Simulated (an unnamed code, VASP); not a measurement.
**Cross-check of ZrO2 (Cubic zirconia) between VASP and the unnamed code**

One calculation is typed for both programs; each brings its own data sets. How far apart do they land? The cell is taken from a series of runs on this material, whose earlier steps may have relaxed, scaled, displaced or heated it; both programs get it as it stands.

Program: the unnamed code. Level of theory: plane waves, with VASP 6.6.1 beside it; LDA. Results are calculated unless marked as measured.

## (1) Starting point

It takes space group I4/mmm (No. 139, tetragonal). Conventional cell: a = 3.537 Å, b = 3.537 Å, c = 5.177 Å, α = 90.00°, β = 90.00°, γ = 90.00°. O has 4 Zr at 2.19 Å nearest. Nearest to Zr lie 8 O at 2.19 Å. Farther neighbours and most contacts between anions are not listed.

As a file:

```cif
data_structure
_symmetry_space_group_name_H-M 'I4/mmm'
_symmetry_Int_Tables_number 139
_cell_length_a 3.5373
_cell_length_b 3.5373
_cell_length_c 5.1773
_cell_angle_alpha 90.000
_cell_angle_beta 90.000
_cell_angle_gamma 90.000
_cell_volume 64.78
loop_
_atom_site_label
_atom_site_type_symbol
_atom_site_symmetry_multiplicity
_atom_site_Wyckoff_symbol
_atom_site_fract_x
_atom_site_fract_y
_atom_site_fract_z
_atom_site_occupancy
O1 O 4 d 0.00000 0.50000 0.25000 1
Zr1 Zr 2 a 0.00000 0.00000 0.00000 1
```

## (2) VASP: zone-centre phonons, LDA, pair 1

Second derivatives magnify differences that forces hide, and they need a tight electronic threshold.

Lines of VASP's logs that name or quote its potential files are left out.

INCAR reads:

```
SYSTEM = ZrO2
PREC = Accurate
ENCUT = 600
EDIFF = 1E-08
NELM = 120
ISMEAR = 0
SIGMA = 0.01
LREAL = .FALSE.
ALGO = Normal
GGA = CA
NBANDS = 18
LASPH = .TRUE.
LORBIT = 11
LWAVE = .FALSE.
LCHARG = .FALSE.
ISIF = 2
IBRION = 8
LEPSILON = .TRUE.
GGA_COMPAT = .FALSE.
EFERMI = MIDGAP
KPAR = 2
```

POSCAR reads:

```
ZrO2
1.0
    0.0000000000      2.5012690974      2.5886339774
    2.5012690974      0.0000000000      2.5886339774
    2.5012690974      2.5012690974      0.0000000000
O Zr
2 1
Direct
    0.2500000000      0.2500000000      0.2500000000
    0.7500000000      0.7500000000      0.7500000000
    0.0000000000      0.0000000000      0.0000000000
```

KPOINTS reads:

```
Automatic mesh
0
Gamma
8 8 8
0 0 0
```

Potentials, in the order of the species: O and Zr_sv (LDA family, release 64).

Command:

```bash
mpirun -np 2 vasp_std
```

Numbers of over 12 decimals in the logs are rounded to 6 here.

The log of the run:

```text
[banner, memory and clock lines left out]
running    2 mpi-ranks, on    1 nodes
 distrk:  each k-point on    1 cores,    2 groups
 distr:  one band on    1 cores,    1 groups

 POSCAR found type information on POSCAR O Zr
 POSCAR found :  2 types and       3 ions
 LDA part: xc-table for (Slater(with rela. corr.)+CA(PZ))
 , standard interpolation
 POSCAR, INCAR and KPOINTS ok, starting setup
 FFT: planning ... GRIDC
 FFT: planning ... GRID_SOFT
 FFT: planning ... GRID
 WAVECAR not read
 entering main loop
       N       E                     dE             d eps       ncg     rms          rms(c)
DAV:   1     0.199692967791E+03    0.19969E+03   -0.15720E+04  2132   0.154E+03
DAV:   2    -0.273525707861E+02   -0.22705E+03   -0.22048E+03  2590   0.380E+02
DAV:   3    -0.371610970488E+02   -0.98085E+01   -0.97636E+01  2896   0.767E+01
DAV:   4    -0.374991084783E+02   -0.33801E+00   -0.33777E+00  2886   0.109E+01
DAV:   5    -0.375052058057E+02   -0.60973E-02   -0.60967E-02  2778   0.143E+00    0.254E+01
DAV:   6    -0.315064482482E+02    0.59988E+01   -0.25085E+01  2200   0.411E+01    0.929E+00
DAV:   7    -0.313994846739E+02    0.10696E+00   -0.13712E+00  2890   0.860E+00    0.725E+00
DAV:   8    -0.313339244917E+02    0.65560E-01   -0.23992E-01  2190   0.454E+00    0.957E-01
DAV:   9    -0.313304208002E+02    0.35037E-02   -0.26100E-02  2536   0.124E+00    0.477E-01
DAV:  10    -0.313304458208E+02   -0.25021E-04   -0.39871E-03  2256   0.637E-01    0.219E-01
DAV:  11    -0.313303992646E+02    0.46556E-04   -0.98823E-04  2164   0.303E-01    0.104E-01
DAV:  12    -0.313303541206E+02    0.45144E-04   -0.16735E-04  2224   0.114E-01    0.581E-03
DAV:  13    -0.313303541720E+02   -0.51458E-07   -0.31450E-06  2504   0.170E-02    0.413E-03
DAV:  14    -0.313303540711E+02    0.10094E-06   -0.48284E-07  2706   0.510E-03    0.431E-03
DAV:  15    -0.313303540487E+02    0.22342E-07   -0.64231E-08  2378   0.247E-03    0.578E-04
DAV:  16    -0.313303540478E+02    0.97680E-09   -0.45381E-09  1104   0.551E-04
   1 F= -.31330354E+02 E0= -.31330354E+02  d E =0.000000E+00
 Linear response reoptimize wavefunctions to high precision
DAV:   1    -0.313303540476E+02    0.16644E-09   -0.34462E-09  2172   0.394E-04
DAV:   2    -0.313303540476E+02    0.39563E-10   -0.10940E-10  1074   0.685E-05
 Linear response G [H, r] |phi>, progress :
  Direction:   1
       N       E                     dE             d eps       ncg     rms
RMM:   1    -0.901302424993E+02   -0.90130E+02    0.71282E+02  4689   0.160E+02
RMM:   2    -0.915199319202E+02   -0.13897E+01   -0.18482E+01  3808   0.289E+01
RMM:   3    -0.931093233467E+02   -0.15894E+01   -0.10546E+01  4713   0.978E+00
RMM:   4    -0.933055619624E+02   -0.19624E+00   -0.15022E+00  4960   0.391E+00
RMM:   5    -0.933505206742E+02   -0.44959E-01   -0.27854E-01  4989   0.147E+00
RMM:   6    -0.933574506638E+02   -0.69300E-02   -0.59822E-02  5016   0.613E-01
RMM:   7    -0.933590393966E+02   -0.15887E-02    0.70202E-02  4837   0.249E-01
RMM:   8    -0.933593673425E+02   -0.32795E-03    0.40277E-02  4865   0.121E-01
RMM:   9    -0.933594588853E+02   -0.91543E-04    0.38926E-02  4875   0.603E-02
RMM:  10    -0.933594887299E+02   -0.29845E-04    0.20811E-02  4859   0.324E-02
RMM:  11    -0.933594893974E+02   -0.66752E-06    0.15484E-02  4800   0.173E-02
RMM:  12    -0.933594920001E+02   -0.26027E-05    0.84734E-03  4709   0.959E-03
RMM:  13    -0.933594925286E+02   -0.52852E-06    0.59626E-03  4522   0.537E-03
RMM:  14    -0.933594918591E+02    0.66951E-06    0.33102E-03  4288   0.310E-03
[...]
RMM:  21    -0.933594928339E+02   -0.98333E-07    0.12732E-04  2776   0.147E-04
RMM:  22    -0.933594928038E+02    0.30073E-07    0.68818E-05  2673   0.119E-04
RMM:  23    -0.933594928412E+02   -0.37367E-07    0.47857E-05  2584   0.103E-04
RMM:  24    -0.933594928305E+02    0.10703E-07    0.25462E-05  2497   0.937E-05
RMM:  25    -0.933594928540E+02   -0.23462E-07    0.17280E-05  2443   0.882E-05
RMM:  26    -0.933594928500E+02    0.40128E-08    0.91107E-06  2380   0.850E-05
RMM:  27    -0.933594928637E+02   -0.13746E-07    0.64494E-06  2344   0.831E-05
RMM:  28    -0.933594928550E+02    0.87159E-08    0.33905E-06  2303   0.822E-05
 Linear response G [H, r] |phi>, progress :
  Direction:   2
       N       E                     dE             d eps       ncg     rms
RMM:   1    -0.906518927403E+02   -0.90652E+02    0.68932E+02  4655   0.157E+02
RMM:   2    -0.900308801528E+02    0.62101E+00   -0.16586E+01  3769   0.280E+01
[...]
RMM:   1    -0.449450779530E+00   -0.44945E+00   -0.19138E+00  4605   0.398E+00
RMM:   2    -0.465485322308E+00   -0.16035E-01   -0.37071E-02  3914   0.859E-01    0.988E-01
RMM:   3    -0.456900278280E+00    0.85850E-02   -0.19145E-02  3876   0.808E-01    0.547E-01
RMM:   4    -0.464875125282E+00   -0.79748E-02   -0.10264E-02  3985   0.787E-01    0.113E-01
RMM:   5    -0.467960387566E+00   -0.30853E-02   -0.31842E-03  4403   0.257E-01    0.313E-02
RMM:   6    -0.468407544435E+00   -0.44716E-03   -0.75165E-04  4618   0.104E-01    0.209E-02
RMM:   7    -0.468741765731E+00   -0.33422E-03   -0.14092E-04  4572   0.487E-02    0.404E-03
RMM:   8    -0.468697870414E+00    0.43895E-04   -0.10306E-04  4660   0.219E-02    0.373E-03
RMM:   9    -0.468724033284E+00   -0.26163E-04   -0.71743E-05  4781   0.113E-02    0.111E-03
[...]
RMM:  11    -0.361494985202E+00    0.38794E-06    0.29951E-08 14253   0.572E-04    0.382E-05
RMM:  12    -0.361495163739E+00   -0.17854E-06   -0.10401E-06 13981   0.289E-04    0.144E-05
RMM:  13    -0.361495257368E+00   -0.93629E-07    0.13098E-07 14451   0.152E-04    0.808E-06
RMM:  14    -0.361495258296E+00   -0.92803E-09   -0.25195E-07 14140   0.808E-05    0.519E-06
RMM:  15    -0.361495275001E+00   -0.16705E-07   -0.44631E-09 13954   0.443E-05    0.154E-06
RMM:  16    -0.361495280659E+00   -0.56587E-08   -0.95812E-08 13887   0.252E-05    0.519E-07
 first order change of Fermi-energy  -0.89506E-04
 force on displaced ion       1 direction 1 : -11.301  -0.000  -0.000
 Born effective charge ion    1 direction 1 :  -2.833   0.000   0.000
 Linear response progress:
  Degree of freedom:   2/  4
       N       E                     dE             d eps       ncg     rms          rms(c)
RMM:   1    -0.370911745634E+00   -0.37091E+00    0.17259E-01  7669   0.353E+00
RMM:   2    -0.358054305534E+00    0.12857E-01   -0.11193E-02  6314   0.689E-01    0.209E-01
RMM:   3    -0.359446546929E+00   -0.13922E-02   -0.23238E-03  6747   0.258E-01    0.111E-01
RMM:   4    -0.361263750219E+00   -0.18172E-02   -0.89272E-04  6622   0.178E-01    0.226E-02
RMM:   5    -0.361356853717E+00   -0.93103E-04   -0.31992E-04  7837   0.619E-02    0.659E-03
RMM:   6    -0.361389210175E+00   -0.32356E-04   -0.41072E-05  8094   0.223E-02    0.411E-03
RMM:   7    -0.361371122826E+00    0.18087E-04   -0.91919E-06  7833   0.103E-02    0.110E-03
RMM:   8    -0.361383183373E+00   -0.12061E-04   -0.10161E-06  8068   0.470E-03    0.613E-04
RMM:   9    -0.361388221699E+00   -0.50383E-05   -0.20249E-06  8327   0.231E-03    0.149E-04
RMM:  10    -0.361387765610E+00    0.45609E-06   -0.76864E-07  8488   0.109E-03    0.755E-05
RMM:  11    -0.361387050538E+00    0.71507E-06   -0.48745E-07  8463   0.553E-04    0.504E-05
RMM:  12    -0.361387247653E+00   -0.19712E-06   -0.94544E-07  8391   0.279E-04    0.247E-05
RMM:  13    -0.361387386954E+00   -0.13930E-06   -0.82298E-08  8591   0.149E-04    0.100E-05
RMM:  14    -0.361387398986E+00   -0.12032E-07   -0.18483E-07  8699   0.779E-05    0.590E-06
RMM:  15    -0.361387421185E+00   -0.22199E-07   -0.21291E-08  8451   0.425E-05    0.272E-06
RMM:  16    -0.361387429679E+00   -0.84943E-08   -0.59951E-08  8218   0.238E-05    0.722E-07
 first order change of Fermi-energy   0.70541E-04
 force on displaced ion       1 direction 3 :   0.000   0.000  -9.434
 Born effective charge ion    1 direction 3 :   0.000   0.000  -2.950
 Linear response progress:
  Degree of freedom:   3/  4
       N       E                     dE             d eps       ncg     rms          rms(c)
RMM:   1    -0.710423260093E+00   -0.71042E+00    0.18102E+00  4241   0.121E+01
RMM:   2    -0.667686320924E+00    0.42737E-01   -0.98514E-02  5298   0.219E+00    0.202E-01
RMM:   3    -0.669490265701E+00   -0.18039E-02   -0.30061E-02  6194   0.640E-01    0.758E-02
RMM:   4    -0.671160204257E+00   -0.16699E-02   -0.90763E-03  7930   0.272E-01    0.451E-02
RMM:   5    -0.671465736794E+00   -0.30553E-03   -0.61184E-04  7821   0.955E-02    0.138E-02
RMM:   6    -0.671446570624E+00    0.19166E-04   -0.13129E-04  8095   0.422E-02    0.269E-03
RMM:   7    -0.671430791207E+00    0.15779E-04   -0.27606E-05  8240   0.190E-02    0.164E-03
RMM:   8    -0.671430253222E+00    0.53799E-06   -0.15626E-05  8205   0.942E-03    0.133E-03
RMM:   9    -0.671430998883E+00   -0.74566E-06   -0.25470E-06  8050   0.540E-03    0.442E-04
RMM:  10    -0.671431616189E+00   -0.61731E-06   -0.96636E-07  8422   0.322E-03    0.963E-05
RMM:  11    -0.671431226575E+00    0.38961E-06    0.61332E-07  8722   0.194E-03    0.146E-04
RMM:  12    -0.671431601574E+00   -0.37500E-06    0.13152E-07  8630   0.127E-03    0.154E-04
RMM:  13    -0.671430690315E+00    0.91126E-06    0.94660E-07  8269   0.898E-04    0.176E-04
RMM:  14    -0.671432288440E+00   -0.15981E-05    0.59130E-07  7835   0.730E-04    0.892E-05
[...]
RMM:  22    -0.671436393981E+00   -0.67059E-07    0.26384E-07  8121   0.810E-05    0.708E-06
RMM:  23    -0.671436387698E+00    0.62830E-08    0.34880E-07  7287   0.629E-05    0.946E-06
RMM:  24    -0.671436365918E+00    0.21781E-07    0.19933E-07  6751   0.502E-05    0.123E-05
RMM:  25    -0.671436439626E+00   -0.73708E-07    0.26472E-07  6849   0.416E-05    0.111E-05
RMM:  26    -0.671436503994E+00   -0.64368E-07    0.15429E-07  7268   0.341E-05    0.990E-06
RMM:  27    -0.671436524796E+00   -0.20801E-07    0.18924E-07  6139   0.266E-05    0.989E-06
RMM:  28    -0.671436488598E+00    0.36198E-07    0.10804E-07  5700   0.219E-05    0.120E-05
RMM:  29    -0.671436522214E+00   -0.33616E-07    0.13754E-07  5352   0.179E-05    0.114E-05
 first order change of Fermi-energy   0.71132E-04
 force on displaced ion       3 direction 1 :  -5.240   0.000   0.000
 Born effective charge ion    3 direction 1 :   5.665   0.000   0.000
 Linear response progress:
  Degree of freedom:   4/  4
       N       E                     dE             d eps       ncg     rms          rms(c)
RMM:   1    -0.707675304718E+00   -0.70768E+00    0.18953E+00  2684   0.121E+01
RMM:   2    -0.666106050281E+00    0.41569E-01   -0.95052E-02  3268   0.213E+00    0.204E-01
RMM:   3    -0.667882016744E+00   -0.17760E-02   -0.30950E-02  3720   0.632E-01    0.760E-02
RMM:   4    -0.669574285819E+00   -0.16923E-02   -0.93946E-03  4723   0.269E-01    0.456E-02
RMM:   5    -0.669878180794E+00   -0.30389E-03   -0.61265E-04  4676   0.927E-02    0.146E-02
RMM:   6    -0.669847589923E+00    0.30591E-04   -0.12318E-04  4823   0.403E-02    0.216E-03
RMM:   7    -0.669831210952E+00    0.16379E-04   -0.27010E-05  4971   0.175E-02    0.172E-03
RMM:   8    -0.669830800082E+00    0.41087E-06   -0.10347E-05  4864   0.868E-03    0.115E-03
RMM:   9    -0.669832165860E+00   -0.13658E-05   -0.13075E-05  4816   0.481E-03    0.332E-04
RMM:  10    -0.669832153589E+00    0.12271E-07   -0.10076E-05  5112   0.273E-03    0.926E-05
RMM:  11    -0.669832157166E+00   -0.35766E-08   -0.10194E-05  5165   0.165E-03    0.113E-04
RMM:  12    -0.669832334251E+00   -0.17709E-06   -0.76595E-06  5163   0.105E-03    0.112E-04
RMM:  13    -0.669831915234E+00    0.41902E-06   -0.69202E-06  4888   0.753E-04    0.996E-05
 first order change of Fermi-energy   0.26782E-05
 force on displaced ion       3 direction 3 :   0.000   0.000  -5.105
 Born effective charge ion    3 direction 3 :   0.000   0.000   5.898
 Born effective charges drift removed
 Linear response finished
```

(Continued in part 2 of 3.)

[Lines on the potential files, build, host, timing and source positions are cut from VASP's logs without a mark.]

[Logs are printed without paths, hosts, clocks, repeated set-up lines and the standing remarks that a program may print on its own settings, such as how far it seeks lower states.]

[Hosts, paths, dates, database ids (printed as entryN), source tags and the programs' standing remarks are cut or masked in the printed files.]

[VASP runs that did not converge can be left out without a line of their own.]
